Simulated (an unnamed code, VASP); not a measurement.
# Cross-check of C213N2 (H2 (N-V-N)- centre in diamond) between VASP and the unnamed code, part 2 of 2

Aim: how closely do two programs agree when they are given the same cell, functional and k mesh? The cell is taken from a series of runs on this material, whose earlier steps may have relaxed, scaled, displaced or heated it; both programs get it as it stands.

VASP 6.6.1 and the unnamed code.

So far: Set-up; the unnamed code: single point, PBE.

## 3. VASP: single point, PBE

Level of this step: PBE, spin-polarised from a ferromagnetic start; plane waves and PAW (C, N) (VASP).

The same cell, functional, mesh and smearing now go to VASP, with its own data sets.

Lines of VASP's logs that name or quote its potential files are left out.

The input, INCAR:

```
SYSTEM = C213N2
PREC = Accurate
ENCUT = 520
EDIFF = 1E-06
NELM = 200
ISMEAR = -1
SIGMA = 0.01
LREAL = Auto
ALGO = Normal
GGA = PE
NELECT = 863
NBANDS = 582
ISPIN = 2
MAGMOM = 0 0 0 0 0 0 0 0 0 -0 -0 0 0 0 0 0 0 0 -0 0 0 -0 0 0 -0 0 -0 0 0 0 0 0 -0 -0 0 -0 0 0 0 0 0 -0 -0 0 0 0 0 0 0 0 -0 0 -0 0 0 0 -0 0 -0 0 0 0 0 0 -0 -0 0 0 0 0 0 0 -0 -0 0 0 -0 -0 0 0.02 -0 -0 -0 -0 0 0 0 0 -0 -0 -0 -0 -0 0 0 0 -0 -0 -0 -0 0 0 0 0 0 0 -0 0.17 0.17 -0 0 -0 -0 0 0 0 0 -0 -0 -0 -0 0 -0 0 0 0 -0 -0 -0 0 0 0 0 -0 -0 -0 0 -0 -0 0.02 0 -0 -0 -0 -0 0 0 0 0 -0 -0 -0 0 0 0.01 0 0 -0 -0 -0 -0 0 0 0 0 -0 -0 -0 0 0.01 0 0 0 -0.01 -0.01 -0 -0 0 0 0 0 -0 -0.01 -0 0 0 0.01 0 0 -0 -0 -0 -0 0 0 0 0 -0.01 -0 -0 0 0.01 0 0 0 -0 -0 -0 -0 0 0 0 0 -0 -0
LORBIT = 11
LWAVE = .FALSE.
LCHARG = .FALSE.
ISIF = 2
NUPDOWN = 1
LASPH = .TRUE.
GGA_COMPAT = .FALSE.
```

The input, POSCAR:

```
C213N2
1.0
   10.7147452663      0.0000000000      0.0000000000
    0.0000000000     10.7147452663      0.0000000000
    0.0000000000      0.0000000000     10.7147452663
C N
213 2
Direct
    0.9999527006      0.9999805430      0.1667846998
    0.9999527006      0.1666751459      0.0000900969
[... 13 atom lines left out ...]
    0.2495325838      0.2493168001      0.5836476416
[... 15 atom lines left out ...]
    0.2495325838      0.5835380877      0.2494263540
[... 2 atom lines left out ...]
    0.1682443147      0.3340573350      0.3341668889
    0.1672816789      0.4999531613      0.5000627152
    0.0834533148      0.4166348200      0.5833810565
    0.0834533148      0.5832715026      0.4167443738
    0.2527204820      0.4184414763      0.4185510301
    0.2527204820      0.5814648463      0.5815744002
[... 2 atom lines left out ...]
    0.1664196839      0.3330894566      0.6669264199
[... 3 atom lines left out ...]
    0.2495325838      0.4163682349      0.7506990764
[... 11 atom lines left out ...]
    0.1664196839      0.6668168660      0.3331990104
[... 3 atom lines left out ...]
    0.2495325838      0.7505895225      0.4164777887
[... 3 atom lines left out ...]
    0.1682443147      0.6658489876      0.6659585414
[... 16 atom lines left out ...]
    0.5000093050      0.1668826592      0.5000756209
[... 1 atom line left out ...]
    0.4177631933      0.2511519374      0.4176849971
[... 1 atom line left out ...]
    0.5821082373      0.2510810695      0.5825291727
[... 5 atom lines left out ...]
    0.4164694508      0.2489761742      0.7510397023
[... 5 atom lines left out ...]
    0.5000093050      0.4999660670      0.1669922131
    0.4177631933      0.4175754432      0.2512614913
[... 2 atom lines left out ...]
    0.5821082373      0.5824196189      0.2511906233
    0.3350791595      0.3341424734      0.5034407333
    0.3350791595      0.5033311794      0.3342520272
    0.5020714243      0.3331726326      0.3332821864
    0.5898882123      0.4073988729      0.4075084267
    0.5898882123      0.5925074497      0.5926170036
[... 1 atom line left out ...]
    0.3350791595      0.4965751432      0.6658734031
    0.4970457855      0.3335759458      0.6664399307
    0.5000093050      0.4999402556      0.8331332173
[... 1 atom line left out ...]
    0.4177631933      0.5823308794      0.7488639391
    0.5821082373      0.4174867037      0.7489348070
[... 5 atom lines left out ...]
    0.4164694508      0.7509301484      0.2490857280
[... 3 atom lines left out ...]
    0.3350791595      0.6657638492      0.4966846970
[... 1 atom line left out ...]
    0.4970457855      0.6663303768      0.3336854996
    0.5000093050      0.8330236634      0.5000498094
    0.4177631933      0.7487543852      0.5824404332
[... 1 atom line left out ...]
    0.5821082373      0.7488252531      0.4175962576
[... 3 atom lines left out ...]
    0.5020714243      0.6667336901      0.6668432439
[... 37 atom lines left out ...]
    0.6649148640      0.3342436023      0.4982420769
    0.6649148640      0.4981325231      0.3343531562
[... 2 atom lines left out ...]
    0.7482763243      0.4174502923      0.5825655842
    0.7482763243      0.5824560303      0.4175598461
[... 3 atom lines left out ...]
    0.6649148640      0.5017737995      0.6657722741
[... 14 atom lines left out ...]
    0.6649148640      0.6656627203      0.5018833534
[... 15 atom lines left out ...]
    0.4119492512      0.4101344623      0.5898814141
    0.4119492512      0.5897718603      0.4102440162
```

The input, KPOINTS:

```
Automatic mesh
0
Gamma
1 1 1
0 0 0
```

The projector-augmented-wave data sets are C and N (PBE family, release 64).

Run with:

```bash
$ export OMP_NUM_THREADS=3
$ mpirun -np 1 vasp_gam
```

Numbers of over 12 decimals in the logs are rounded to 6 here.

The log of the run:

```text
[banner, memory and clock lines left out]
running    1 mpi-ranks, on    1 nodes
[...]
Offloading initialized ...    1 GPUs detected
[...]
LDA part: xc-table for (Slater+PW92), standard interpolation
 POSCAR, INCAR and KPOINTS ok, starting setup
[...]
entering main loop
       N       E                     dE             d eps       ncg     rms          rms(c)
DAV:   1     0.617875935068E+04    0.61788E+04   -0.52575E+05  2336   0.155E+03
DAV:   2    -0.140566926196E+04   -0.75844E+04   -0.71007E+04  3044   0.354E+02
DAV:   3    -0.198995273673E+04   -0.58428E+03   -0.57797E+03  2936   0.937E+01
DAV:   4    -0.200374945201E+04   -0.13797E+02   -0.13729E+02  2920   0.156E+01
DAV:   5    -0.200411969984E+04   -0.37025E+00   -0.36946E+00  2944   0.238E+00BRMIX: very serious problems
 the old and the new charge density differ
 old charge density:   862.00000 new  863.00000
    0.578E+01
DAV:   6    -0.195149934526E+04    0.52620E+02   -0.39070E+01  2760   0.789E+00    0.343E+01
DAV:   7    -0.193443950263E+04    0.17060E+02   -0.47229E+01  2720   0.864E+00    0.791E+00
DAV:   8    -0.193460761573E+04   -0.16811E+00   -0.22492E+00  2896   0.197E+00    0.344E+00
DAV:   9    -0.193462187499E+04   -0.14259E-01   -0.23047E-01  2856   0.743E-01    0.962E-01
[...]
DAV:  14    -0.193462214150E+04   -0.90121E-04   -0.76395E-05  2896   0.162E-02    0.140E-02
DAV:  15    -0.193462215330E+04   -0.11805E-04   -0.20386E-05  2840   0.665E-03    0.583E-03
DAV:  16    -0.193462215383E+04   -0.53278E-06   -0.13655E-06  2072   0.194E-03
   1 F= -.19346222E+04 E0= -.19346222E+04  d E =-.618576E-11  mag=     1.0000
```

Parts of OUTCAR (step 3):

```text
 magnetization (x)
# of ion       s       p       d       tot
------------------------------------------
    1       -0.000   0.000   0.000   0.000
    2       -0.000   0.000   0.000   0.000
    3       -0.000   0.000   0.000   0.000
    4        0.000   0.000   0.000   0.000
    5        0.000   0.000   0.000   0.000
    6        0.000   0.000   0.000   0.000
[...]
213        0.000   0.000   0.000   0.000
  214       -0.001   0.001   0.000  -0.000
  215       -0.001   0.001   0.000  -0.000
--------------------------------------------------
tot          0.069   0.549   0.000   0.618
```

The run ends at a pressure of 2.61 GPa, with forces up to 1.6 eV/Å.

## 4. Comparison

Known differences besides the potentials themselves: VASP starts from the moments at which the unnamed code ended; the cutoff is 420 eV in the unnamed code and 520 eV in VASP (PREC = Accurate, projectors in real space); site moments are counted in spheres of each program's own size. Total energies have different zeros and are not compared.

Both answers:

```
                             quantity  unnamed  VASP  difference
total moment, fixed by the input (μB)    1.00  1.00        0.00
                  moment on C109 (μB)    0.17  0.24       -0.07
                  moment on C108 (μB)    0.17  0.24       -0.07
```

Forces on 9 of the 215 atoms, those with the largest forces and the largest differences (eV/Å; atoms numbered as in POSCAR):

| atom | unnamed code x, y, z | VASP x, y, z |
| --- | --- | --- |
| C107 | -0.559, 0.101, 0.101 | -0.573, 0.092, 0.092 |
| C108 | 0.566, 1.052, 1.052 | 0.556, 1.059, 1.059 |
| C109 | 0.566, -1.052, -1.052 | 0.556, -1.059, -1.059 |
| C112 | -0.096, 0.047, -0.047 | -0.070, 0.039, -0.039 |
| C128 | -0.096, -0.047, 0.047 | -0.070, -0.039, 0.039 |
| C136 | -0.559, -0.101, -0.101 | -0.573, -0.092, -0.092 |
| C183 | 0.223, 0.131, 0.138 | 0.232, 0.125, 0.150 |
| N214 | -0.474, -0.105, 0.105 | -0.478, -0.106, 0.106 |
| N215 | -0.474, 0.105, -0.105 | -0.478, 0.106, -0.106 |

The forces differ by 4.0 meV/Å r.m.s., which is 3.8 % of the r.m.s. force of 0.104 eV/Å (both taken over all components). The cell carries a charge of -1 e against a uniform background, so its pressure also hangs on how the neutralising background is counted, and in a defect's cell a gap may be the spacing between its levels.

## 5. What came out

```yaml
r_m_s_force_difference_single_point_pbe: 4 meV/Å
```

What this shows: The r.m.s. force difference is 4 meV/Å (single point, PBE), within the 12 meV/Å picked in this series as the mark of a large difference. How closely two codes agree says nothing of how well the functional describes the real material.

[Lines on the potential files, build, host, timing and source positions are cut from VASP's logs without a mark.]

[Logs are printed without paths, hosts, clocks, repeated set-up lines and the standing remarks that a program may print on its own settings, such as how far it seeks lower states.]

[Hosts, paths, dates, database ids (printed as entryN), source tags and the programs' standing remarks are cut or masked in the printed files.]

[VASP runs that did not converge can be left out without a line of their own.]
